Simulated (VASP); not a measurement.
# BiO (R3m) in VASP: reference runs

Aim: a first look at BiO with PBEsol, on the cell as given and on a disturbed one.

All numbers are computed with VASP 6.6.1; they aren't measurements. Logs are shortened: lines on timing, memory, paths and dates and some standing lists are left out, and cuts for length are marked.

## (1) The crystal as given

The structure is trigonal, space group R3m (No. 160). The conventional cell has a = 4.000 Å, b = 4.000 Å, c = 9.367 Å, α = 90.00°, β = 90.00°, γ = 120.00°. Around Bi (site symmetry 3m) lie 4 O at 2.41 to 2.44 Å. Around O (site symmetry 3m) lie 4 Bi at 2.41 to 2.44 Å.

The cell comes from a database or a generator and needn't be the stable form of this composition.

## (2) Single point, PBEsol

Contents of INCAR:

```
PREC = Accurate ; ENCUT = 520
EDIFF = 1E-7 ; ISMEAR = -1
SIGMA = 0.05 ; LREAL = False
LASPH = True ; NELM = 100
ALGO = Normal ; ISIF = 2
LWAVE = False ; LCHARG = False
GGA = PS ; NBANDS = 18
```

Contents of KPOINTS:

```
regular mesh
0
Gamma
  8 8 8
```

Contents of POSCAR:

```
BiO
1.0
    1.9998985427      1.1546419620      3.1223286876
   -1.9998985427      1.1546419620      3.1223286876
    0.0000000000     -2.3092839240      3.1223286876
Bi O
1 1
Direct
    0.0072720000      0.0072720000      0.0072720000
    0.2677280000      0.2677280000      0.2677280000
```

Potentials or basis: VASP PAW PBE potentials, release 64 (Bi_d, O).

Started as:

```bash
> cat potpaw_PBE.64/Bi_d/POTCAR potpaw_PBE.64/O/POTCAR > POTCAR
> mpirun -np 1 vasp_std > vasp.out
```

OUTCAR:

```text
PREC = Accurate
   ENCUT = 520
   EDIFF = 1E-7
   ISMEAR = -1
   LREAL = False
   LASPH = True
   NELM = 100
   ISIF = 2
   GGA = PS

 ion  position               nearest neighbor table
   1  0.007  0.007  0.007-   2 2.41   2 2.41   2 2.41   2 2.44
   2  0.268  0.268  0.268-   1 2.41   1 2.41   1 2.41   1 2.44

  LATTYP: Found a trigonal (rhomboedric) cell.
 ALAT       =     3.8835201396
 COS(alpha) =     0.4696106438

  Lattice vectors:

 A1 = (   1.9998985427,   1.1546419620,   3.1223286876)
 A2 = (  -1.9998985427,   1.1546419620,   3.1223286876)
 A3 = (   0.0000000000,  -2.3092839240,   3.1223286876)

Analysis of symmetry for initial positions (statically):
=====================================================================
 Subroutine PRICEL returns:
 Original cell was already a primitive cell.

 Routine SETGRP: Setting up the symmetry group for a
 trigonal (rhombohedral) supercell.

 Subroutine GETGRP returns: Found  6 space group operations
 (whereof  6 operations were pure point group operations)
 out of a pool of 12 trial point group operations.

The static configuration has the point symmetry C_3v.

Analysis of symmetry for dynamics (positions and initial velocities):
=====================================================================
 Subroutine PRICEL returns:
 Original cell was already a primitive cell.

 Routine SETGRP: Setting up the symmetry group for a
 trigonal (rhombohedral) supercell.

 Subroutine GETGRP returns: Found  6 space group operations
 (whereof  6 operations were pure point group operations)
 out of a pool of 12 trial point group operations.

The dynamic configuration has the point symmetry C_3v.

 Subroutine INISYM returns: Found  6 space group operations
 (whereof  6 operations are pure point group operations),
 and found     1 'primitive' translations

----------------------------------------------------------------------------------------

                                     Primitive cell

  volume of cell :      43.2599

  direct lattice vectors                    reciprocal lattice vectors
     1.999898543  1.154641962  3.122328688     0.250012683  0.144344890  0.106757925
    -1.999898543  1.154641962  3.122328688    -0.250012683  0.144344890  0.106757925
     0.000000000 -2.309283924  3.122328688     0.000000000 -0.288689779  0.106757925

  length of vectors
     3.883520140  3.883520140  3.883520140     0.307797082  0.307797082  0.307797082

  position of ions in fractional coordinates (direct lattice)
     0.007272000  0.007272000  0.007272000
     0.267728000  0.267728000  0.267728000

  ion indices of the primitive-cell ions
   primitive index   ion index
                 1           1
                 2           2

----------------------------------------------------------------------------------------

 KPOINTS: regular mesh

Automatic generation of k-mesh.
 Grid dimensions read from file:
 generate k-points for:    8    8    8

 Generating k-lattice:

  Cartesian coordinates                     Fractional coordinates (reciprocal lattice)
     0.031251585  0.018043111  0.013344741     0.125000000  0.000000000  0.000000000
    -0.031251585  0.018043111  0.013344741     0.000000000  0.125000000  0.000000000
     0.000000000 -0.036086222  0.013344741     0.000000000  0.000000000  0.125000000

  Length of vectors
     0.038474635  0.038474635  0.038474635

  Shift w.r.t. Gamma in fractional coordinates (k-lattice)
     0.000000000  0.000000000  0.000000000

 Subroutine IBZKPT returns following result:
 ===========================================

 Found     65 irreducible k-points:

 Following reciprocal coordinates:
            Coordinates               Weight
  0.000000  0.000000  0.000000      1.000000
  0.125000 -0.000000  0.000000      6.000000
  0.250000 -0.000000  0.000000      6.000000
  0.375000 -0.000000  0.000000      6.000000
  0.500000 -0.000000  0.000000      3.000000
  0.125000  0.125000  0.000000      6.000000
[... 16 lines left out ...]
  0.250000  0.125000  0.125000      6.000000
  0.375000  0.125000  0.125000      6.000000
 [... further k-points ...]
   k-points           NKPTS =     65   k-points in BZ     NKDIM =     65   number of bands    NBANDS=     18
   number of dos      NEDOS =    301   number of ions     NIONS =      2
   total plane-waves  NPLWV =  27000
   dimension x,y,z NGX =    30 NGY =   30 NGZ =   30
   dimension x,y,z NGXF=    60 NGYF=   60 NGZF=   60
   ions per type =               1   1
   NGX,Y,Z   is equivalent  to a cutoff of  12.84, 12.84, 12.84 a.u.
   NGXF,Y,Z  is equivalent  to a cutoff of  25.68, 25.68, 25.68 a.u.
 SYSTEM =  unknown system
   PREC   = accura    normal or accurate (medium, high low for compatibility)
   ISTART =      0    job   : 0-new  1-cont  2-samecut
   ICHARG =      2    charge: 1-file 2-atom 10-const
   ISPIN  =      1    spin polarized calculation?
   LNONCOLLINEAR =      F non collinear calculations
   LSORBIT =      F    spin-orbit coupling
   LASPH  =      T    aspherical Exc in radial PAW
   ENCUT  =  520.0 eV  38.22 Ry    6.18 a.u.   7.22  7.22  7.22*2*pi/ulx,y,z
   NELM   =    100;   NELMIN=  2; NELMDL= -5     # of ELM steps
   EDIFF  = 0.1E-06   stopping-criterion for ELM
   LREAL  =      F    real-space projection
   EDIFFG = 0.1E-05   stopping-criterion for IOM
   NSW    =      0    number of steps for IOM
   IBRION =     -1    ionic relax: 0-MD 1-quasi-New 2-CG
   NFREE  =      0    steps in history (QN), initial steepest desc. (CG)
   ISIF   =      2    stress and relaxation
   ISYM   =      2    0-nonsym 1-usesym 2-fastsym
   POTIM  = 0.5000    time-step for ionic-motion
   TEBEG  =    0.0;   TEEND  =   0.0 temperature during run
   PSTRESS=    0.0 pullay stress
   NELECT =      21.0000    total number of electrons
   NUPDOWN=      -1.0000    fix difference up-down
   EMIN   =  10.00;   EMAX   =-10.00  energy-range for DOS
   EFERMI =   0.00;   METHOD = LEGACY
   ISMEAR =    -1;   SIGMA  =   0.05  broadening in eV -4-tet -1-fermi 0-gaus
   EFERMI_NEDOS =   21; number of points for ismear=-14 and -15
   IALGO  =     38    algorithm
   IMIX   =      4    mixing-type and parameters
     AMIX     =   0.40;   BMIX     =  1.00
     AMIX_MAG =   1.60;   BMIX_MAG =  1.00
  volume/ion in A,a.u.               =      21.63       145.97
  Fermi-wavevector in a.u.,A,eV,Ry     =   1.286628  2.431374 22.523229  1.655411
  Thomas-Fermi vector in A             =   2.418691
   LORBIT       =      0    0 simple, 1 ext, 2 COOP (PROOUT), +10 PAW based schemes
   GGA     = PS    functional components
   LHFCALC =     F    Hartree Fock is set to
   AEXX    =    0.0000 exact exchange contribution
   IVDW    =     0    specifies the selected vdW correction
   LEPSILON=     F    determine dielectric tensor
   LRPA    =     F    only Hartree local field effects (RPA)
 non-spin polarized calculation
  energy-cutoff  :      520.00
  volume of cell :       43.26
 maximum number of plane-waves:      1184
 NGX is ok and might be reduce to    30
   NGX = 15   NGY = 15   NGZ = 15

 number of electron      21.0000002 magnetization

 Free energy of the ion-electron system (eV)
  ---------------------------------------------------
  ext. energy  EPLUGINS =         0.00000000
  ---------------------------------------------------
  free energy    TOTEN  =       -10.59011333 eV

  energy without entropy =      -10.57925411  energy(sigma->0) =      -10.58468372

 E-fermi :   6.5087     XC(G=0):  -9.9849

 val. band max:        6.4604317433   @ k =   0.5000   0.3750   0.2500
 cond. band min:       6.5607881122   @ k =   0.3750   0.3750   0.2500
 fundamental gap:      0.1003563689
 Fermi energy:         6.5087330967

 k-point     1 :       0.0000    0.0000    0.0000
  band No.  band energies     occupation
      1     -17.2728      2.00000
      2     -17.2728      2.00000
      3     -17.2551      2.00000
      4     -17.2316      2.00000
      5     -17.2316      2.00000
      6     -13.0756      2.00000
[... 10 lines left out ...]
     17      16.7960      0.00000
     18      18.3955      0.00000

 k-point     2 :       0.1250   -0.0000    0.0000
  band No.  band energies     occupation
      1     -17.2816      2.00000
      2     -17.2688      2.00000
      3     -17.2519      2.00000
      4     -17.2315      2.00000
      5     -17.2305      2.00000
      6     -12.9830      2.00000
[... 10 lines left out ...]
     17      16.3719      0.00000
     18      19.1343      0.00000

 k-point     3 :       0.2500   -0.0000    0.0000
  band No.  band energies     occupation
      1     -17.3048      2.00000
      2     -17.2628      2.00000
      3     -17.2489      2.00000
      4     -17.2279      2.00000
      5     -17.2212      2.00000
      6     -12.7454      2.00000
[... 10 lines left out ...]
     17      16.4925      0.00000
     18      20.0013      0.00000

 k-point     4 :       0.3750   -0.0000    0.0000
  band No.  band energies     occupation
      1     -17.3282      2.00000
      2     -17.2619      2.00000
      3     -17.2508      2.00000
      4     -17.2190      2.00000
      5     -17.2064      2.00000
      6     -12.4833      2.00000
[... 375 lines left out ...]
      4     -17.2314      2.00000
      5     -17.2314      2.00000
      6     -12.9769      2.00000
[... 10 lines left out ...]
     17      15.9518      0.00000
     18      19.1305      0.00000

 k-point    23 :       0.2500    0.1250    0.1250
  band No.  band energies     occupation
      1     -17.2921      2.00000
      2     -17.2622      2.00000
      3     -17.2527      2.00000
      4     -17.2348      2.00000
      5     -17.2242      2.00000
      6     -12.8327      2.00000
[... 10 lines left out ...]
     17      17.8581      0.00000
     18      19.0884      0.00000

 k-point    24 :       0.3750    0.1250    0.1250
  band No.  band energies     occupation
      1     -17.3176      2.00000
      2     -17.2550      2.00000
      3     -17.2497      2.00000
      4     -17.2323      2.00000
      5     -17.2121      2.00000
      6     -12.5839      2.00000
[... 10 lines left out ...]
     17      18.2572      0.00000
     18      20.0278      0.00000

 [... further k-points ...]

------------------------ aborting loop because EDIFF is reached ----------------------------------------

  FORCE on cell =-STRESS in cart. coord.  units (eV):
  Direction    XX          YY          ZZ          XY          YZ          ZX
  --------------------------------------------------------------------------------------
  -------------------------------------------------------------------------------------
  Total       -0.7940534     -0.7940534     -0.7632803      0.0000000      0.0000000      0.0000000
  in kB      -29.4086519    -29.4086519    -28.2689378      0.0000000      0.0000000      0.0000000
  external PRESSURE =     -29.0287472 kB  Pullay stress =       0.0000000 kB

 VOLUME and BASIS-vectors are now :
 -----------------------------------------------------------------------------
  energy-cutoff  :      520.00
  volume of cell :       43.26
      direct lattice vectors                 reciprocal lattice vectors
     1.999898543  1.154641962  3.122328688     0.250012683  0.144344890  0.106757925
    -1.999898543  1.154641962  3.122328688    -0.250012683  0.144344890  0.106757925
     0.000000000 -2.309283924  3.122328688     0.000000000 -0.288689779  0.106757925

 POSITION                                       TOTAL-FORCE (eV/Angst)
 -----------------------------------------------------------------------------------
      0.00000      0.00000      0.06812         0.000000     -0.000000      0.036018
      0.00000      0.00000      2.50780         0.000000      0.000000     -0.036018
 -----------------------------------------------------------------------------------
    total drift:                                0.000000     -0.000000      0.000362

  FREE ENERGIE OF THE ION-ELECTRON SYSTEM (eV)
  ---------------------------------------------------
  free  energy   TOTEN  =       -10.5901133256 eV

  energy  without entropy=      -10.5792541051  energy(sigma->0) =      -10.58468372
```

It took 46 s on 1 thread of Intel Xeon Platinum 8259CL at 2.50GHz (Skylake/Cascade Lake), shared host; peak memory 0.19 GiB.

Results:

| Item | Value |
| --- | --- |
| Free energy | -10.5901 eV |
| Pressure | -2.9 GPa |
| Largest force | 0.036 eV/Å |
| Band gap on the k mesh | none (metal or under the smearing width) |

Forces in eV/Å, atoms in the order of the input:
```
Bi   0.000  0.000  0.036
O    0.000  0.000 -0.036
```

Levels at points of the mesh, in eV from the Fermi level:
| k point | band 8 | band 9 | band 10 | band 11 | band 12 | band 13 |
| --- | --- | --- | --- | --- | --- | --- |
| (0.00, 0.00, 0.00) | -4.37 | -4.37 | -4.11 | 2.06 | 2.06 | 2.37 |
| (0.50, 0.00, 0.00) | -4.90 | -4.70 | -4.59 | 0.19 | 2.47 | 2.79 |
| (0.50, 0.50, 0.00) | -5.76 | -5.48 | -2.76 | -2.00 | 3.17 | 3.17 |
| (0.50, 0.50, 0.50) | -5.18 | -4.91 | -4.91 | 0.41 | 2.26 | 2.26 |

Caveat: the PAW data sets were made with another functional, which shifts forces and pressure a little; spin-orbit coupling is left out, which moves the levels of the heavy elements; an odd number of electrons without spin polarisation forces a metal; a magnetic or distorted state may lie lower.

## (3) Single point, PBEsol (atoms moved at random, drawn with an rms of 0.05 Å)

INCAR is that of step 2.

KPOINTS is that of step 2.

Contents of POSCAR:

```
BiO
1.0
    1.9998985427      1.1546419620      3.1223286876
   -1.9998985427      1.1546419620      3.1223286876
    0.0000000000     -2.3092839240      3.1223286876
Bi O
1 1
Direct
    0.0127520000      0.0134100000     -0.0038350000
    0.2699080000      0.2734030000      0.2604060000
```

Potentials or basis: VASP PAW PBE potentials, release 64 (Bi_d, O).

Started as:

```bash
> cat potpaw_PBE.64/Bi_d/POTCAR potpaw_PBE.64/O/POTCAR > POTCAR
> mpirun -np 1 vasp_std > vasp.out
```

Run time: 3.4 min. Hardware: 1 thread of Intel Xeon Platinum 8259CL at 2.50GHz (Skylake/Cascade Lake), shared host; peak memory 0.31 GiB.

It converged, with:

* Free energy: -10.5900 eV
* Pressure: -2.9 GPa
* Largest force: 0.040 eV/Å
* Band gap on the k mesh: none (metal or under the smearing width)

Forces in eV/Å, atoms in the order of the input:
```
Bi  -0.006 -0.016  0.036
O    0.006  0.016 -0.036
```

Stress tensor (GPa, compression positive):
```
-3.01 -0.03 -0.04
-0.03 -2.86 -0.10
-0.04 -0.10 -2.83
```

Levels at points of the mesh, in eV from the Fermi level:
| k point | band 8 | band 9 | band 10 | band 11 | band 12 | band 13 |
| --- | --- | --- | --- | --- | --- | --- |
| (0.00, 0.00, 0.00) | -4.40 | -4.35 | -4.11 | 2.04 | 2.09 | 2.37 |
| (0.50, 0.00, 0.00) | -4.92 | -4.72 | -4.60 | 0.18 | 2.45 | 2.80 |
| (0.00, 0.50, 0.00) | -4.90 | -4.70 | -4.59 | 0.19 | 2.46 | 2.80 |
| (0.00, 0.00, 0.50) | -4.88 | -4.67 | -4.58 | 0.19 | 2.49 | 2.78 |
| (0.50, 0.50, 0.00) | -5.75 | -5.49 | -2.73 | -2.02 | 3.14 | 3.18 |
| (0.50, 0.00, 0.50) | -5.77 | -5.48 | -2.76 | -1.99 | 3.15 | 3.18 |
| (0.00, 0.50, 0.50) | -5.78 | -5.47 | -2.78 | -1.97 | 3.16 | 3.19 |
| (0.50, 0.50, 0.50) | -5.18 | -4.94 | -4.87 | 0.41 | 2.20 | 2.32 |

Caveat: the PAW data sets were made with another functional, which shifts forces and pressure a little; spin-orbit coupling is left out, which moves the levels of the heavy elements; an odd number of electrons without spin polarisation forces a metal; a magnetic or distorted state may lie lower.
